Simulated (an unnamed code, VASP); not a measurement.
## SmAl3Pd2: VASP beside the unnamed code

One calculation is typed for both programs; each brings its own data sets. How far apart do they land? The cell is taken from a series of runs on this material, whose earlier steps may have relaxed, scaled, displaced or heated it; both programs get it as it stands.

Main program and level: unnamed code; plane waves, with VASP 6.6.1 beside it; PBEsol.

In doubt: a part-filled 4f shell, where there is one, can sit in one of many states, so energies may not be the lowest and differences between runs may mislead.

## 1. The starting structure

It takes space group P6/mmm (No. 191, hexagonal). Conventional cell: a = 5.413 Å, b = 5.413 Å, c = 4.200 Å, α = 90.00°, β = 90.00°, γ = 120.00°. Nearest to Sm lie 6 Pd at 3.13 Å and 12 Al at 3.43 Å. Nearest to Al lie 4 Pd at 2.62 Å and 4 Al at 2.71 Å and 4 Sm at 3.43 Å. Nearest to Pd lie 6 Al at 2.62 Å and 3 Pd at 3.13 Å and 3 Sm at 3.13 Å. Farther neighbours are not listed.

## 2. The unnamed code: relaxation of cell and atoms, PBEsol

The unnamed code runs on its default PAW (the set named soft_2) files.

The relaxed volume is the usual yardstick between codes: in a stiff, nearly cubic crystal its relative difference is about their pressure difference at one cell divided by the bulk modulus.

Contents of input.yaml:

```yaml
crystal:
  lattice:
    - [5.4131, 0.0, 0.0]
    - [-2.70655, 4.6878821132, 0.0]
    - [0.0, 0.0, 4.19971]
  atoms:
    - { symbol: Sm, position: [0.0, 0.0, 0.0], spin: 5.0 }
    - { symbol: Al, position: [0.5, 0.0, 0.5] }
    - { symbol: Al, position: [0.5, 0.5, 0.5] }
    - { symbol: Al, position: [0.0, 0.5, 0.5] }
    - { symbol: Pd, position: [0.3333333333, 0.6666666667, 0.0] }
    - { symbol: Pd, position: [0.6666666667, 0.3333333333, 0.0] }
kpoints:
  mp_grid: { grid: [6, 6, 8] }
hamiltonian:
  xc: pbesol
scf:
  occupations: { method: gaussian, width: 0.1 }
output:
  forces: true
  stress: true
  eigenvalues: true
  populations: true
magnetization:
  spin_polarized: true
relax:
  adjacent_minimum: "off"
  f_tol: 0.005
  max_steps: 60
  cell: { stress_tol: 0.03 }
```

The run is started by

```
> dft run input.yaml --threads 8 --pin off --max-ram 16384MiB --backend cpu --events-out ev --progress --plain --runs-dir out
```

Numbers of over 12 decimals in the logs are rounded to 6 here.

Output:

```text
Warning: where an SCF of this run starts from atoms to list the orders of its open shells, Sm (site 0, from 0) starts with 5.22 μB on its 4f shell, in the place of the 5.00 μB that the deck gives it: an open f shell starts with all that it can hold by Hund's first rule. To start from spheres of the given moment, type scf.initial_density.shell_occupations: []
Sm: projections on atomic orbitals take those of the free atom [Kr 4d10] 4f6 5s2 5p6 5d0 6s2, of charge +0.00 (hamiltonian.pseudopotentials.projection_atoms); the dataset's partial waves leave at most 1.0e-3 of an orbital's norm unspanned inside its sphere
Engine: dft, x86_64-unknown-linux-gnu
Pseudopotentials: kind: paw
Pseudopotential: Sm, paw, valence charge 16, recommended cutoff 420 eV (normal), Sm.paw
Pseudopotential: Al, paw, valence charge 3, recommended cutoff 420 eV (normal), Al.paw
Pseudopotential: Pd, paw, valence charge 18, recommended cutoff 420 eV (normal), Pd.paw
Functional definition: PBEsol
  exchange = pbesol_x
  correlation = pbesol_c
Crystal: 6 atoms, lattice volume = 106.572 Å³
Basis set: ecut = 420 eV, 2061 PW (Γ), exchange–correlation on 80×80×60 points (8 copies of the dense FFT grid, shifted against one another)
Bands: 40, of which v1, the nominal top of the filled ones, is band 31 counted from 1 (30 counted from 0)
Symmetry: 24 space group operations
Space group: P6/mmm (ITA 191), of the structure as read, at distance tolerance 4.7e-5 Å
Magnetic group: BNS 191.233 (UNI 1463), of the structure as read, at distance tolerance 4.7e-5 Å
k-points: 35 of 288
Non-local potential: Sm, projectors of the file, l = 0: 3, l = 1: 2, l = 2: 2, l = 3: 3
Non-local potential: Al, projectors of the file, l = 0: 2, l = 1: 2, l = 2: 1
Non-local potential: Pd, projectors of the file, l = 0: 2, l = 1: 2, l = 2: 2, l = 3: 1
PAW form: soft (Blöchl's): semilocal exchange-correlation on the pseudo side does not see the compensation charge
PAW frozen core: Sm, regenerated for the run's functional, and the local potential with it (the file was generated under x = pbe(κ = 0.804, μ = 0.219515), c = pbe(β = 0.066725))
PAW frozen core: Al, regenerated for the run's functional, and the local potential with it (the file was generated under x = pbe(κ = 0.804, μ = 0.219515), c = pbe(β = 0.066725))
PAW frozen core: Pd, regenerated for the run's functional, and the local potential with it (the file was generated under x = pbe(κ = 0.804, μ = 0.219515), c = pbe(β = 0.066725))
PAW one-centre angular grid: Sm, 590 points (default); XC on 64 Gauss nodes
PAW one-centre angular grid: Al, 110 points (default); XC on 64 Gauss nodes
PAW one-centre angular grid: Pd, 590 points (default); XC on 64 Gauss nodes
Initial density: superposition of atomic densities (chi_scale 0.1, normalization cell, long waves kept (reshape's long-wave potential 0.00 eV rms))
Starting moments: Σ|m| = 5 μB on 1 of 6 sites
Initial wavefunctions: pseudopotential atomic-orbital guess
Functional: x = pbesol(κ = 0.804, μ = 0.123457), c = pbesol(β = 0.046)
SCF iter   1: F=—  HF=-23563.751900 eV  |F-HF|=—  |Δ(HF+E_count)|=         —  Δρ=2.03e-1 (↑2.03e-1 ↓1.84e-1)  dr2=3.17e2  dr2_m=1.02e0  M=6.177 μB ∫|m|=6.467 μB  β_m=0.30  ethr=3.10e-3  ⟨swp⟩=6.6  Hψ=11251  notcnv=0
Mixer restart at iter 1: flushing history
preconditioner: auto → Kerker (q_TF=auto, 2.486 Å⁻¹)  [metal: Δε(μ)=0.001 eV  Ē_g=5.241 eV  σ=0.100 eV  W_gap=0.01  n_scr=26 (ndim 8)  ℏωp=21.9 eV  f_vac=0.000  D(μ)=17.61/eV (n_scr^D=282)]
spin=Collinear: Kerker preconditioning applied to the charge; magnetization (m = ρ↑ − ρ↓) channel mixes plain (no charge-response kernel on spin).
SCF iter   2: F=—  HF=-23536.835655 eV  |F-HF|=—  |Δ(HF+E_count)|=    2.69e1  Δρ=2.74e-2 (↑2.74e-2 ↓2.57e-2)  dr2=2.55e0  dr2_m=1.62e-2  M=5.611 μB ∫|m|=5.816 μB  β_m=0.30  ethr=3.10e-3  ⟨swp⟩=4.4  Hψ=8311  notcnv=0  defer=113
SCF iter   3: F=—  HF=-23536.592298 eV  |F-HF|=—  |Δ(HF+E_count)|=   2.43e-1  Δρ=2.04e-2 (↑2.04e-2 ↓1.77e-2)  dr2=1.66e0  dr2_m=1.52e-2  M=5.656 μB ∫|m|=5.850 μB  β_m=0.60  ethr=3.10e-3  ⟨swp⟩=2.1  Hψ=3812  notcnv=0  defer=127
SCF iter   4: F=—  HF=-23536.360537 eV  |F-HF|=—  |Δ(HF+E_count)|=   2.32e-1  Δρ=4.78e-3 (↑4.78e-3 ↓4.14e-3)  dr2=1.57e-1  dr2_m=2.68e-3  M=5.763 μB ∫|m|=5.889 μB  β_m=0.59  ethr=2.72e-3  ⟨swp⟩=4.6  Hψ=7108  notcnv=0  defer=137
SCF iter   5: F=—  HF=-23536.378294 eV  |F-HF|=—  |Δ(HF+E_count)|=         —  Δρ=5.19e-3 (↑5.19e-3 ↓2.09e-3)  dr2=3.61e-2  dr2_m=6.05e-3  M=5.796 μB ∫|m|=5.892 μB  β_m=1.00  ethr=2.57e-4  ⟨swp⟩=2.8  Hψ=4118  notcnv=0  defer=152
Mixer restart at iter 5: flushing history
SCF iter   6: F=—  HF=-23536.343771 eV  |F-HF|=—  |Δ(HF+E_count)|=   3.45e-2  Δρ=3.31e-3 (↑3.31e-3 ↓1.59e-3)  dr2=1.89e-2  dr2_m=1.84e-3  M=5.788 μB ∫|m|=5.871 μB  β_m=0.59  ethr=8.20e-5  ⟨swp⟩=3.5  Hψ=5031  notcnv=0  defer=155
[...]
SCF iter   8: F=—  HF=-23536.360235 eV  |F-HF|=—  |Δ(HF+E_count)|=  7.09e-10  Δρ=2.03e-7 (↑2.03e-7 ↓1.70e-7)  dr2=1.85e-10  dr2_m=6.32e-12  M=5.740 μB ∫|m|=5.833 μB  β_m=0.97  ethr=7.83e-12  ⟨swp⟩=2.0  Hψ=4423  notcnv=0
[...]
SCF iter   2: F=—  HF=-23536.360294 eV  |F-HF|=—  |Δ(HF+E_count)|=   2.44e-7  Δρ=1.04e-5 (↑1.03e-5 ↓1.04e-5)  dr2=1.20e-8  dr2_m=5.22e-10  M=5.740 μB ∫|m|=5.833 μB  β_m=0.65  ethr=1.47e-10  ⟨swp⟩=2.1  Hψ=4709  notcnv=0
SCF iter   3: F=—  HF=-23536.360294 eV  |F-HF|=—  |Δ(HF+E_count)|=   4.02e-8  Δρ=6.35e-7 (↑5.98e-7 ↓6.35e-7)  dr2=1.24e-9  dr2_m=1.37e-11  M=5.740 μB ∫|m|=5.833 μB  β_m=0.57  ethr=1.97e-11  ⟨swp⟩=2.7  Hψ=4563  notcnv=0
SCF iter   4: F=—  HF=-23536.360294 eV  |F-HF|=—  |Δ(HF+E_count)|=   9.34e-8  Δρ=1.98e-7 (↑1.73e-7 ↓1.98e-7)  dr2=6.24e-11  dr2_m=6.08e-12  M=5.740 μB ∫|m|=5.833 μB  β_m=0.78  ethr=2.03e-12  ⟨swp⟩=2.2  Hψ=3910  notcnv=0
SCF iter   5: F=—  HF=-23536.360294 eV  |F-HF|=—  |Δ(HF+E_count)|=  7.28e-12  Δρ=1.31e-7 (↑1.31e-7 ↓3.11e-8)  dr2=1.60e-11  dr2_m=4.21e-12  M=5.740 μB ∫|m|=5.833 μB  β_m=0.89  ethr=1.00e-12  ⟨swp⟩=1.0  Hψ=2803  notcnv=0
SCF iter   6: F=—  HF=-23536.360294 eV  |F-HF|=—  |Δ(HF+E_count)|=    0.00e0  Δρ=3.94e-8 (↑3.94e-8 ↓1.32e-8)  dr2=3.28e-12  dr2_m=3.85e-13  M=5.740 μB ∫|m|=5.833 μB  β_m=0.95  ethr=1.00e-12  ⟨swp⟩=1.0  Hψ=2800  notcnv=0
SCF iter   7: F=—  HF=-23536.360294 eV  |F-HF|=—  |Δ(HF+E_count)|=  1.46e-11  Δρ=5.52e-8 (↑5.52e-8 ↓1.58e-8)  dr2=6.33e-12  dr2_m=5.99e-13  M=5.740 μB ∫|m|=5.833 μB  β_m=0.93  ethr=1.00e-12  ⟨swp⟩=1.0  Hψ=2800  notcnv=0
SCF iter   8: F=—  HF=-23536.360294 eV  |F-HF|=—  |Δ(HF+E_count)|=  7.28e-12  Δρ=2.01e-8 (↑2.01e-8 ↓4.77e-9)  dr2=7.16e-13  dr2_m=9.64e-14  M=5.740 μB ∫|m|=5.833 μB  β_m=0.97  ethr=1.00e-12  ⟨swp⟩=1.0  Hψ=2800  notcnv=0
SCF iter   9: F=-23536.360294 eV  HF=-23536.360294 eV  |F-HF|=7.28e-12  |Δ(HF+E_count)|=  1.46e-11  Δρ=2.43e-8 (↑2.43e-8 ↓2.08e-9)  dr2=6.41e-13  dr2_m=1.49e-13  M=5.740 μB ∫|m|=5.833 μB  ethr=1.00e-12  ⟨swp⟩=3.4  Hψ=9694  notcnv=0
SCF 5 converged in 9 iterations: F = -23536.360294 eV  dr2 = 6.41e-13
relax step   5: F+E_penalty+E_count = -23536.36029429 eV  Δ(F+E_penalty+E_count) = -5.941e-5 eV  max|allowed force component| = 1.156e-17 eV/Å  Δτ_max = 0.0000 Å  P = +0.001 GPa  Ω = 106.714 Å³  stress off target by 2.85e-3 GPa  SCF on the basis re-selected at this cell (its energy is not comparable with the rows above)  (9 SCF iters)
basis re-selected at this cell: Δ(F+E_penalty+E_count) = -5.941e-5 eV, ΔP = +0.001 GPa vs the last step (what re-selecting the basis moved, of the pressure what is left beyond the Pulay correction that the steps carried, after the strain that the cell walked since its last selection, with what the two solves' SCF thresholds leave and, on support functions, any second-order correction that the steps lacked; it is no m [...]
SCF converged after 9 iterations
Magnetization: 5.7397 μB (33.3698 up, 27.6302 down)
Absolute magnetization: 5.8365 μB (∫|ρ↑−ρ↓|, with the PAW one-centre terms)
Spin contamination: 0.1283 ħ² per cell (⟨S²⟩ above its minimum at these occupations)
Per-site moments (μB) at R_I (Å): [(5.509733, 1.295067), (-0.0014706, 1.076095), (-0.0014706, 1.076095), (-0.0014706, 1.076095), (-0.00612923, 1.076095), (-0.00612923, 1.076095)]
Free energy (F): -23536.360294 eV
Harris-Foulkes:  -23536.360294 eV  (|F-HF|=7.28e-12)
Internal energy: -23536.292785 eV  (E = F + TS)
E sigma→0 (E₀):  -23536.326540 eV
Entropy (-TS):   -0.067509 eV (-11.252 meV/atom)
Fermi energy:    12.696509 eV
--- Per-component energies (eV) ---
  E_band       = -471.076298
  E_kinetic    = 1439.697095
  E_local      = -7241.283726  (includes V_loc(G=0)·N_el)
  E_nonlocal   = 862.570746
  E_hartree    = 3029.749006
  E_xc         = -633.623812
  E_vxc        = -708.447872  (∫ρ·V_xc dr)
  E_paw        = -14857.626960  (= ΣΔE_a)
  E_vpaw       = -883.110978  (= ΣTr[D̂ρ^β])
  E_aug_tail   = 0.000393  (compensation charges beyond the density's cutoff)
  E_ewald      = -6136.949751
  E_core_change = 1.174223  (= ΣΔE_core)
  E_smearing   = -0.067509  (= −TS)
  E_closure    = -0.000000  (closes the sum)
  Σ components = -23536.360294   (vs F -23536.360294, Δ=0.00e0)
--- Forces (eV/Å), atoms counted from 1 ---
  atom   1  Sm    -0.00000000     0.00000000     0.00000000
  atom   2  Al     0.00000000    -0.00000000     0.00000000
  atom   3  Al    -0.00000000    -0.00000000     0.00000000
  atom   4  Al     0.00000000     0.00000000     0.00000000
  atom   5  Pd     0.00000000     0.00000000     0.00000000
  atom   6  Pd     0.00000000     0.00000000     0.00000000
  max |Σ_I F_I| component: 1.85e-17 eV/Å
--- Stress (GPa, compression-positive) ---
        0.002854       0.000000       0.000000
        0.000000       0.002854       0.000000
        0.000000       0.000000      -0.002461
  P = ⅓ Tr σ = 0.0011 GPa (0.011 kbar)
--- Band table (eV; the first three rows and the last of 70) ---
  k-point 0 ↑: bands = [... 27 lower, 12.0859, 12.0859, 12.2146, 12.5192, 12.5192, 12.6436, 12.7369, 12.8888, ... 5 higher]
  k-point 1 ↑: bands = [... 27 lower, 12.1139, 12.1139, 12.3286, 12.5175, 12.5175, 12.6444, 12.7574, 13.0318, ... 5 higher]
  k-point 2 ↑: bands = [... 27 lower, 12.1715, 12.1715, 12.3495, 12.4383, 12.5127, 12.5127, 12.6464, 12.8947, ... 5 higher]
  k-point 34 ↓: bands = [... 27 lower, 12.0183, 13.6689, 13.6689, 15.9444, 15.9444, 16.0848, 16.2141, 16.2141, ... 5 higher]
--- Relaxed structure (4 steps of the walk, 4 accepted, 1 SCFs on fresh bases) ---
  F+E_penalty+E_count = -23536.36029429 eV   max|allowed force component| = 1.156e-17 eV/Å   (the final SCF, on the basis selected at the relaxed cell)
  cell:  # Å, volume = 106.7144 Å³
    - [5.437869, 0, 0]
    - [-2.718935, 4.709333, 0]
    - [0, 0, 4.167109]
  atoms:
    - { symbol: Sm, position: [0, 0, 0] }
    - { symbol: Al, position: [0.500000, 0, 0.500000] }
    - { symbol: Al, position: [0.500000, 0.500000, 0.500000] }
    - { symbol: Al, position: [-2.7755575615628914e-17, 0.500000, 0.500000] }
    - { symbol: Pd, position: [0.333333, 0.666667, 0] }
    - { symbol: Pd, position: [0.666667, 0.333333, 0] }
--- Löwdin populations: 6 sites ---
  site symbol       q [e]    m [muB]
     0     Sm     16.2312     5.7560
     1     Al      3.2852    -0.0067
     2     Al      3.2852    -0.0067
     3     Al      3.2852    -0.0067
     4     Pd     17.2920    -0.0050
     5     Pd     17.2920    -0.0050
  spilling = 0.005394 (of n_electrons = 61.000000)
```

Wall time 38 s (8 threads of Intel Xeon at 2.70GHz, shared host); peak memory 0.86 GiB.

The column dr2 measures how far the density is from self-consistency, as an energy; F and HF (Harris–Foulkes) agree once it is small.

(Part 1 of 2 ends here.)

[Lines on the potential files, build, host, timing and source positions are cut from VASP's logs without a mark.]

[Logs are printed without paths, hosts, clocks, repeated set-up lines and the standing remarks that a program may print on its own settings, such as how far it seeks lower states.]

[Hosts, paths, dates, database ids (printed as entryN), source tags and the programs' standing remarks are cut or masked in the printed files.]

[VASP runs that did not converge can be left out without a line of their own.]
